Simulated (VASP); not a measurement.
# SrPt (P4/mmm) in VASP: further runs

The runs below take SrPt through single point, relaxation of cell and atoms, with PBE.

Program: VASP 6.6.1. These are calculated values, not measurements. Logs are shortened: lines on timing, memory, paths and dates and some standing lists are left out, and cuts for length are marked.

**1. The cell of the first run**

The structure is tetragonal, space group P4/mmm (No. 123). Conventional cell: a = 3.207 Å, b = 3.207 Å, c = 4.281 Å, α = 90.00°, β = 90.00°, γ = 90.00°. Sr (site symmetry 4/mmm) has 8 Pt at 3.12 Å and 4 Sr at 3.21 Å within 4.1 Å. Pt (site symmetry 4/mmm) has 8 Sr at 3.12 Å and 4 Pt at 3.21 Å within 4.1 Å.

**2. Single point, PBE**

File INCAR:

```
PREC = Accurate
ENCUT = 520
EDIFF = 1E-7
ISMEAR = 0
SIGMA = 0.1
LREAL = False
LASPH = True
NELM = 100
ALGO = Normal
ISIF = 2
LWAVE = False
LCHARG = True
GGA = PE
LELF = True
LVHAR = True
NBANDS = 17
```

File KPOINTS:

```
regular mesh
0
Gamma
  6 6 4
```

File POSCAR:

```
SrPt
1.0
    3.2065382909      0.0000000000      0.0000000000
    0.0000000000      3.2065382909      0.0000000000
    0.0000000000      0.0000000000      4.2810867298
Sr Pt
1 1
Direct
    0.5000000000      0.5000000000      0.5000000000
    0.0000000000      0.0000000000      0.0000000000
```

Potentials or basis: VASP PAW PBE potentials, release 64 (Sr_sv, Pt).

The run is started by

```
> cat potpaw_PBE.64/Sr_sv/POTCAR potpaw_PBE.64/Pt/POTCAR > POTCAR
> mpirun -np 1 vasp_std > vasp.out
```

OUTCAR:

```text
PREC = Accurate
   ENCUT = 520
   EDIFF = 1E-7
   ISMEAR = 0
   LREAL = False
   LASPH = True
   NELM = 100
   ISIF = 2
   GGA = PE

 ion  position               nearest neighbor table
   1  0.500  0.500  0.500-   2 3.12   2 3.12   2 3.12   2 3.12   2 3.12   2 3.12   2 3.12   2 3.12

   2  0.000  0.000  0.000-   1 3.12   1 3.12   1 3.12   1 3.12   1 3.12   1 3.12   1 3.12   1 3.12

  LATTYP: Found a simple tetragonal cell.
 ALAT       =     3.2065382909
 C/A-ratio  =     1.3351116816

  Lattice vectors:

 A1 = (   3.2065382909,   0.0000000000,   0.0000000000)
 A2 = (   0.0000000000,   3.2065382909,   0.0000000000)
 A3 = (   0.0000000000,   0.0000000000,   4.2810867298)

Analysis of symmetry for initial positions (statically):
=====================================================================
 Subroutine PRICEL returns:
 Original cell was already a primitive cell.

 Routine SETGRP: Setting up the symmetry group for a
 simple tetragonal supercell.

 Subroutine GETGRP returns: Found 16 space group operations
 (whereof 16 operations were pure point group operations)
 out of a pool of 16 trial point group operations.

The static configuration has the point symmetry D_4h.

Analysis of symmetry for dynamics (positions and initial velocities):
=====================================================================
 Subroutine PRICEL returns:
 Original cell was already a primitive cell.

 Routine SETGRP: Setting up the symmetry group for a
 simple tetragonal supercell.

 Subroutine GETGRP returns: Found 16 space group operations
 (whereof 16 operations were pure point group operations)
 out of a pool of 16 trial point group operations.

The dynamic configuration has the point symmetry D_4h.

 Subroutine INISYM returns: Found 16 space group operations
 (whereof 16 operations are pure point group operations),
 and found     1 'primitive' translations

----------------------------------------------------------------------------------------

                                     Primitive cell

  volume of cell :      44.0177

  direct lattice vectors                    reciprocal lattice vectors
     3.206538291  0.000000000  0.000000000     0.311862797  0.000000000  0.000000000
     0.000000000  3.206538291  0.000000000     0.000000000  0.311862797  0.000000000
     0.000000000  0.000000000  4.281086730     0.000000000  0.000000000  0.233585550

  length of vectors
     3.206538291  3.206538291  4.281086730     0.311862797  0.311862797  0.233585550

[... 79 lines left out ...]
   NELM   =    100;   NELMIN=  2; NELMDL= -5     # of ELM steps
   EDIFF  = 0.1E-06   stopping-criterion for ELM
   LREAL  =      F    real-space projection
   EDIFFG = 0.1E-05   stopping-criterion for IOM
   NSW    =      0    number of steps for IOM
   IBRION =     -1    ionic relax: 0-MD 1-quasi-New 2-CG
   NFREE  =      0    steps in history (QN), initial steepest desc. (CG)
   ISIF   =      2    stress and relaxation
   ISYM   =      2    0-nonsym 1-usesym 2-fastsym
   POTIM  = 0.5000    time-step for ionic-motion
   TEBEG  =    0.0;   TEEND  =   0.0 temperature during run
   PSTRESS=    0.0 pullay stress
   NELECT =      20.0000    total number of electrons
   NUPDOWN=      -1.0000    fix difference up-down
   EMIN   =  10.00;   EMAX   =-10.00  energy-range for DOS
   EFERMI =   0.00;   METHOD = LEGACY
   ISMEAR =     0;   SIGMA  =   0.10  broadening in eV -4-tet -1-fermi 0-gaus
   EFERMI_NEDOS =   21; number of points for ismear=-14 and -15
   IALGO  =     38    algorithm
   IMIX   =      4    mixing-type and parameters
     AMIX     =   0.40;   BMIX     =  1.00
     AMIX_MAG =   1.60;   BMIX_MAG =  1.00
  volume/ion in A,a.u.               =      22.01       148.52
  Fermi-wavevector in a.u.,A,eV,Ry     =   1.258566  2.378344 21.551458  1.583987
  Thomas-Fermi vector in A             =   2.392169
   LORBIT       =      0    0 simple, 1 ext, 2 COOP (PROOUT), +10 PAW based schemes
   GGA     = PE    functional components
   LHFCALC =     F    Hartree Fock is set to
   AEXX    =    0.0000 exact exchange contribution
   IVDW    =     0    specifies the selected vdW correction
   LEPSILON=     F    determine dielectric tensor
   LRPA    =     F    only Hartree local field effects (RPA)
 non-spin polarized calculation
 Gauss-broadening in eV      SIGMA  =   0.10
  energy-cutoff  :      520.00
  volume of cell :       44.02
 maximum number of plane-waves:      1200
 NGX is ok and might be reduce to    24
   NGX = 11   NGY = 11   NGZ = 15

 number of electron      20.0000001 magnetization

 Free energy of the ion-electron system (eV)
  ---------------------------------------------------
  ext. energy  EPLUGINS =         0.00000000
  ---------------------------------------------------
  free energy    TOTEN  =        -8.60526559 eV

  energy without entropy =       -8.59564280  energy(sigma->0) =       -8.60045420

 E-fermi :   6.3148     XC(G=0): -10.9602

 val. band max:        6.3016313039   @ k =   0.5000   0.3333   0.5000
 cond. band min:       6.3515253252   @ k =   0.5000   0.3333   0.2500
 fundamental gap:      0.0498940213
 Fermi energy:         6.3147987874

 k-point     1 :       0.0000    0.0000    0.0000
  band No.  band energies     occupation
      1     -29.1029      2.00000
      2     -11.0431      2.00000
      3     -10.6122      2.00000
      4     -10.6122      2.00000
      5      -0.1544      2.00000
      6       2.0247      2.00000
[... 457 lines left out ...]
      4     -10.4671      2.00000
      5       1.5133      2.00000
      6       2.3527      2.00000
[... 9 lines left out ...]
     16      13.9116      0.00000
     17      15.5589      0.00000

 [... further k-points ...]

------------------------ aborting loop because EDIFF is reached ----------------------------------------

  FORCE on cell =-STRESS in cart. coord.  units (eV):
  Direction    XX          YY          ZZ          XY          YZ          ZX
  --------------------------------------------------------------------------------------
  -------------------------------------------------------------------------------------
  Total        2.9099918      2.9099918     -0.2501909      0.0000000      0.0000000     -0.0000000
  in kB      105.9193871    105.9193871     -9.1065766      0.0000000      0.0000000     -0.0000000
  external PRESSURE =      67.5773992 kB  Pullay stress =       0.0000000 kB

 VOLUME and BASIS-vectors are now :
 -----------------------------------------------------------------------------
  energy-cutoff  :      520.00
  volume of cell :       44.02
      direct lattice vectors                 reciprocal lattice vectors
     3.206538291  0.000000000  0.000000000     0.311862797  0.000000000  0.000000000
     0.000000000  3.206538291  0.000000000     0.000000000  0.311862797  0.000000000
     0.000000000  0.000000000  4.281086730     0.000000000  0.000000000  0.233585550

 POSITION                                       TOTAL-FORCE (eV/Angst)
 -----------------------------------------------------------------------------------
      1.60327      1.60327      2.14054         0.000000      0.000000      0.000000
      0.00000      0.00000      0.00000         0.000000      0.000000      0.000000
 -----------------------------------------------------------------------------------
    total drift:                                0.000000      0.000000     -0.000000

  FREE ENERGIE OF THE ION-ELECTRON SYSTEM (eV)
  ---------------------------------------------------
  free  energy   TOTEN  =        -8.6052655947 eV

  energy  without entropy=       -8.5956427966  energy(sigma->0) =       -8.60045420
```

It took 7.1 s on 1 thread of Intel Xeon 6975P-C (Granite Rapids), shared host; peak memory 0.16 GiB.

What came out:

```yaml
Free_energy: -8.6053 eV
Pressure: 6.8 GPa
Band_gap_on_the_k_mesh: zero (bands 10 and 11 overlap by 2.11 eV)
```

Stress tensor (GPa, compression positive):
```
10.59  0.00  0.00
 0.00 10.59  0.00
 0.00  0.00 -0.91
```

Caveat: the k points lie up to 0.37 Å⁻¹ apart, too coarse for converged energies and pressures of a metal; spin-orbit coupling is left out, which moves the levels of the heavy elements.

**3. Relaxation of cell and atoms, PBE**

File INCAR:

```
PREC = Accurate ; ENCUT = 600
EDIFF = 1E-6 ; ISMEAR = 0
SIGMA = 0.1 ; LREAL = F
LASPH = T ; NELM = 100
ALGO = Normal ; ISIF = 3
LWAVE = F ; LCHARG = F
GGA = PE ; IBRION = 2
NSW = 80 ; EDIFFG = -0.01
```

File KPOINTS:

```
Automatic mesh
0
Gamma
  14 14 10
```

POSCAR is that of step 2.

Potentials or basis: VASP PAW PBE potentials, release 64 (Sr_sv, Pt).

The run is started by

```
> cat potpaw_PBE.64/Sr_sv/POTCAR potpaw_PBE.64/Pt/POTCAR > POTCAR
> mpirun -np 1 vasp_std > vasp.out
```

OUTCAR:

```text
PREC = Accurate
   ENCUT = 600
   EDIFF = 1E-6
   ISMEAR = 0
   LREAL = F
   LASPH = T
   NELM = 100
   ISIF = 3
   GGA = PE
   IBRION = 2
   NSW = 80
   EDIFFG = -0.01

 ion  position               nearest neighbor table
   1  0.500  0.500  0.500-   2 3.12   2 3.12   2 3.12   2 3.12   2 3.12   2 3.12   2 3.12   2 3.12

   2  0.000  0.000  0.000-   1 3.12   1 3.12   1 3.12   1 3.12   1 3.12   1 3.12   1 3.12   1 3.12

  LATTYP: Found a simple tetragonal cell.
 ALAT       =     3.2065382909
 C/A-ratio  =     1.3351116816

  Lattice vectors:

 A1 = (   3.2065382909,   0.0000000000,   0.0000000000)
 A2 = (   0.0000000000,   3.2065382909,   0.0000000000)
 A3 = (   0.0000000000,   0.0000000000,   4.2810867298)

Analysis of symmetry for initial positions (statically):
=====================================================================
 Subroutine PRICEL returns:
 Original cell was already a primitive cell.

 Routine SETGRP: Setting up the symmetry group for a
 simple tetragonal supercell.

 Subroutine GETGRP returns: Found 16 space group operations
 (whereof 16 operations were pure point group operations)
 out of a pool of 16 trial point group operations.

The static configuration has the point symmetry D_4h.

Analysis of symmetry for dynamics (positions and initial velocities):
=====================================================================
 Subroutine PRICEL returns:
 Original cell was already a primitive cell.

 Routine SETGRP: Setting up the symmetry group for a
 simple tetragonal supercell.

 Subroutine GETGRP returns: Found 16 space group operations
 (whereof 16 operations were pure point group operations)
 out of a pool of 16 trial point group operations.

The dynamic configuration has the point symmetry D_4h.

 Subroutine INISYM returns: Found 16 space group operations
 (whereof 16 operations are pure point group operations),
 and found     1 'primitive' translations

----------------------------------------------------------------------------------------

                                     Primitive cell

  volume of cell :      44.0177

  direct lattice vectors                    reciprocal lattice vectors
     3.206538291  0.000000000  0.000000000     0.311862797  0.000000000  0.000000000
     0.000000000  3.206538291  0.000000000     0.000000000  0.311862797  0.000000000
     0.000000000  0.000000000  4.281086730     0.000000000  0.000000000  0.233585550

  length of vectors
     3.206538291  3.206538291  4.281086730     0.311862797  0.311862797  0.233585550

  position of ions in fractional coordinates (direct lattice)
     0.500000000  0.500000000  0.500000000
     0.000000000  0.000000000  0.000000000

  ion indices of the primitive-cell ions
   primitive index   ion index
                 1           1
                 2           2

----------------------------------------------------------------------------------------

 KPOINTS: Automatic mesh

Automatic generation of k-mesh.
 Grid dimensions read from file:
 generate k-points for:   14   14   10
[... 68 lines left out ...]
   IBRION =      2    ionic relax: 0-MD 1-quasi-New 2-CG
   NFREE  =      1    steps in history (QN), initial steepest desc. (CG)
   ISIF   =      3    stress and relaxation
   ISYM   =      2    0-nonsym 1-usesym 2-fastsym
   POTIM  = 0.5000    time-step for ionic-motion
   TEBEG  =    0.0;   TEEND  =   0.0 temperature during run
   PSTRESS=    0.0 pullay stress
   NELECT =      20.0000    total number of electrons
   NUPDOWN=      -1.0000    fix difference up-down
   EMIN   =  10.00;   EMAX   =-10.00  energy-range for DOS
   EFERMI =   0.00;   METHOD = LEGACY
   ISMEAR =     0;   SIGMA  =   0.10  broadening in eV -4-tet -1-fermi 0-gaus
   EFERMI_NEDOS =   21; number of points for ismear=-14 and -15
   IALGO  =     38    algorithm
   IMIX   =      4    mixing-type and parameters
     AMIX     =   0.40;   BMIX     =  1.00
     AMIX_MAG =   1.60;   BMIX_MAG =  1.00
  volume/ion in A,a.u.               =      22.01       148.52
  Fermi-wavevector in a.u.,A,eV,Ry     =   1.258566  2.378344 21.551458  1.583987
  Thomas-Fermi vector in A             =   2.392169
   LORBIT       =      0    0 simple, 1 ext, 2 COOP (PROOUT), +10 PAW based schemes
   GGA     = PE    functional components
   LHFCALC =     F    Hartree Fock is set to
   AEXX    =    0.0000 exact exchange contribution
   IVDW    =     0    specifies the selected vdW correction
   LEPSILON=     F    determine dielectric tensor
   LRPA    =     F    only Hartree local field effects (RPA)
 conjugate gradient relaxation of ions
 non-spin polarized calculation
 Gauss-broadening in eV      SIGMA  =   0.10
  energy-cutoff  :      600.00
  volume of cell :       44.02
 maximum number of plane-waves:      1505
 NGX is ok and might be reduce to    28
   NGX = 13   NGY = 13   NGZ = 17

--------------------------------------- Ionic step        1  -------------------------------------------

 number of electron      20.0000001 magnetization

 Free energy of the ion-electron system (eV)
  ---------------------------------------------------
  ext. energy  EPLUGINS =         0.00000000
  ---------------------------------------------------
  free energy    TOTEN  =        -8.65771002 eV

  energy without entropy =       -8.65478735  energy(sigma->0) =       -8.65624869

------------------------ aborting loop because EDIFF is reached ----------------------------------------

  FORCE on cell =-STRESS in cart. coord.  units (eV):
  Direction    XX          YY          ZZ          XY          YZ          ZX
  --------------------------------------------------------------------------------------
  -------------------------------------------------------------------------------------
  Total        2.8700195      2.8700195     -0.1715053      0.0000000      0.0000000     -0.0000000
  in kB      104.4644559    104.4644559     -6.2425373      0.0000000      0.0000000     -0.0000000
  external PRESSURE =      67.5621249 kB  Pullay stress =       0.0000000 kB
[... 89 lines left out ...]
  FREE ENERGIE OF THE ION-ELECTRON SYSTEM (eV)
  ---------------------------------------------------
  free  energy   TOTEN  =        -8.9156241419 eV

  energy  without entropy=       -8.9085539911  energy(sigma->0) =       -8.91208907

[... ionic steps 4 to 8 ...]

--------------------------------------- Ionic step        9  -------------------------------------------

 number of electron      20.0000002 magnetization

------------------------ aborting loop because EDIFF is reached ----------------------------------------
[... 67 lines left out ...]
--------------------------------------- Ionic step       11  -------------------------------------------

 number of electron      20.0000002 magnetization

 Free energy of the ion-electron system (eV)
  ---------------------------------------------------
  ext. energy  EPLUGINS =         0.00000000
  ---------------------------------------------------
  free energy    TOTEN  =        -9.13431805 eV

  energy without entropy =       -9.13170600  energy(sigma->0) =       -9.13301202

 E-fermi :   4.2594     XC(G=0): -10.2565

 val. band max:        4.2371242307   @ k =   0.5000   0.0714   0.5000
 cond. band min:       4.2598564421   @ k =   0.5000   0.5000   0.0000
 fundamental gap:      0.0227322114
 Fermi energy:         4.2593868202

 k-point     1 :       0.0000    0.0000    0.0000
  band No.  band energies     occupation
      1     -30.1369      2.00000
      2     -12.0133      2.00000
      3     -12.0093      2.00000
      4     -12.0093      2.00000
      5      -0.7709      2.00000
      6       1.6227      2.00000
      7       1.6244      2.00000
      8       3.0576      2.00000
      9       3.0576      2.00000
     10       3.0720      2.00000
     11       8.1574      0.00000
     12       8.1848      0.00000
     13      11.7088      0.00000
     14      12.1005      0.00000
[... 377 lines left out ...]
      1     -30.0954      2.00000
      2     -12.3930      2.00000
      3     -12.1617      2.00000
      4     -11.9678      2.00000
      5       1.1642      2.00000
      6       2.1397      2.00000
      7       2.5550      2.00000
      8       2.7303      2.00000
      9       2.9738      2.00000
     10       3.1304      2.00000
     11       5.9870      0.00000
     12       7.7873      0.00000
     13       8.3077      0.00000
     14       9.3023      0.00000

 [... further k-points ...]

------------------------ aborting loop because EDIFF is reached ----------------------------------------

  FORCE on cell =-STRESS in cart. coord.  units (eV):
  Direction    XX          YY          ZZ          XY          YZ          ZX
  --------------------------------------------------------------------------------------
  -------------------------------------------------------------------------------------
  Total        0.0014430      0.0014430      0.0052933      0.0000000      0.0000000     -0.0000000
  in kB        0.0459139      0.0459139      0.1684195      0.0000000      0.0000000     -0.0000000
  external PRESSURE =       0.0867491 kB  Pullay stress =       0.0000000 kB
[... 17 lines left out ...]
  FREE ENERGIE OF THE ION-ELECTRON SYSTEM (eV)
  ---------------------------------------------------
  free  energy   TOTEN  =        -9.1343180459 eV

  energy  without entropy=       -9.1317060010  energy(sigma->0) =       -9.13301202

 reached required accuracy - stopping structural energy minimisation
```

OSZICAR:

```text
N       E                     dE             d eps       ncg     rms          rms(c)
DAV:   1     0.110854503549E+03    0.11085E+03   -0.11124E+04  6160   0.149E+03
DAV:   2    -0.407535329336E+01   -0.11493E+03   -0.11057E+03  7552   0.291E+02
DAV:   3    -0.896158847444E+01   -0.48862E+01   -0.48447E+01  9864   0.528E+01
[... 99 lines left out ...]
DAV:   2    -0.913445821803E+01    0.32816E-03   -0.48626E-04  6870   0.168E-01    0.660E-02
DAV:   3    -0.913433648937E+01    0.12173E-03   -0.18623E-04  6734   0.104E-01    0.378E-02
DAV:   4    -0.913431680806E+01    0.19681E-04   -0.58145E-05  7332   0.573E-02    0.180E-02
DAV:   5    -0.913431782402E+01   -0.10160E-05   -0.22832E-06  6060   0.124E-02    0.448E-03
DAV:   6    -0.913431804591E+01   -0.22189E-06   -0.32212E-07  3120   0.467E-03
  11 F= -.91343180E+01 E0= -.91330120E+01  d E =-.735890E-04
```

CONTCAR:

```text
SrPt
   1.00000000000000
     3.6871994777003674   -0.0000000000000000   -0.0000000000000001
    -0.0000000000000000    3.6871994777003674   -0.0000000000000000
     0.0000000000000001    0.0000000000000000    3.7038557715726088
  Sr              Pt
     1     1
Direct
     0.5000000000000000    0.5000000000000000    0.5000000000000000
     0.0000000000000000    0.0000000000000000    0.0000000000000000

  0.00000000E+00  0.00000000E+00  0.00000000E+00
  0.00000000E+00  0.00000000E+00  0.00000000E+00
```

It took 6.3 min on 1 thread of Intel Xeon 6975P-C (Granite Rapids), shared host; peak memory 0.34 GiB.

What came out:

| Item | Value |
| --- | --- |
| Free energy | -9.1343 eV |
| Relaxed volume | 25.18 Å³/atom |
| Relaxed cell | a = 3.687 Å, b = 3.687 Å, c = 3.704 Å, α = 90.00°, β = 90.00°, γ = 90.00° |
| Space group after relaxing (to 0.1 Å) | Pm-3m (No. 221) |
| Energy gained by relaxing | 238.3 meV/atom |
| Ionic steps | 11 |
| Pressure after relaxing | 0.0 GPa |
| Band gap on the k mesh | zero (bands 10 and 11 overlap by 0.79 eV) |

Step by step:
```tsv
step	energy change (eV)	largest force (eV/Å)	pressure (GPa)	volume (Å³)
1	0.0000	0.0000	6.76	44.02
2	-0.2366	0.0000	-1.10	50.11
3	-0.2579	0.0000	-2.94	52.44
4	-0.4407	0.0000	-1.83	52.01
5	-0.4706	0.0000	-1.35	51.64
6	-0.4716	0.0000	-1.27	51.58
7	-0.4719	0.0000	-1.24	51.55
8	-0.4753	0.0000	0.64	49.80
9	-0.4765	0.0000	-0.03	50.38
10	-0.4766	0.0000	-0.02	50.37
11	-0.4766	0.0000	0.01	50.36
```

Final structure:
```xyz
2
Lattice="3.6872 0.0000 0.0000 0.0000 3.6872 0.0000 0.0000 0.0000 3.7039" Properties=species:S:1:pos:R:3 pbc="T T T"
Sr    1.8436    1.8436    1.8519
Pt    0.0000    0.0000    0.0000
```

Caveat: spin-orbit coupling is left out, which moves the levels of the heavy elements.

The gap in the log of VASP goes by the Fermi energy; the results here count the filled bands.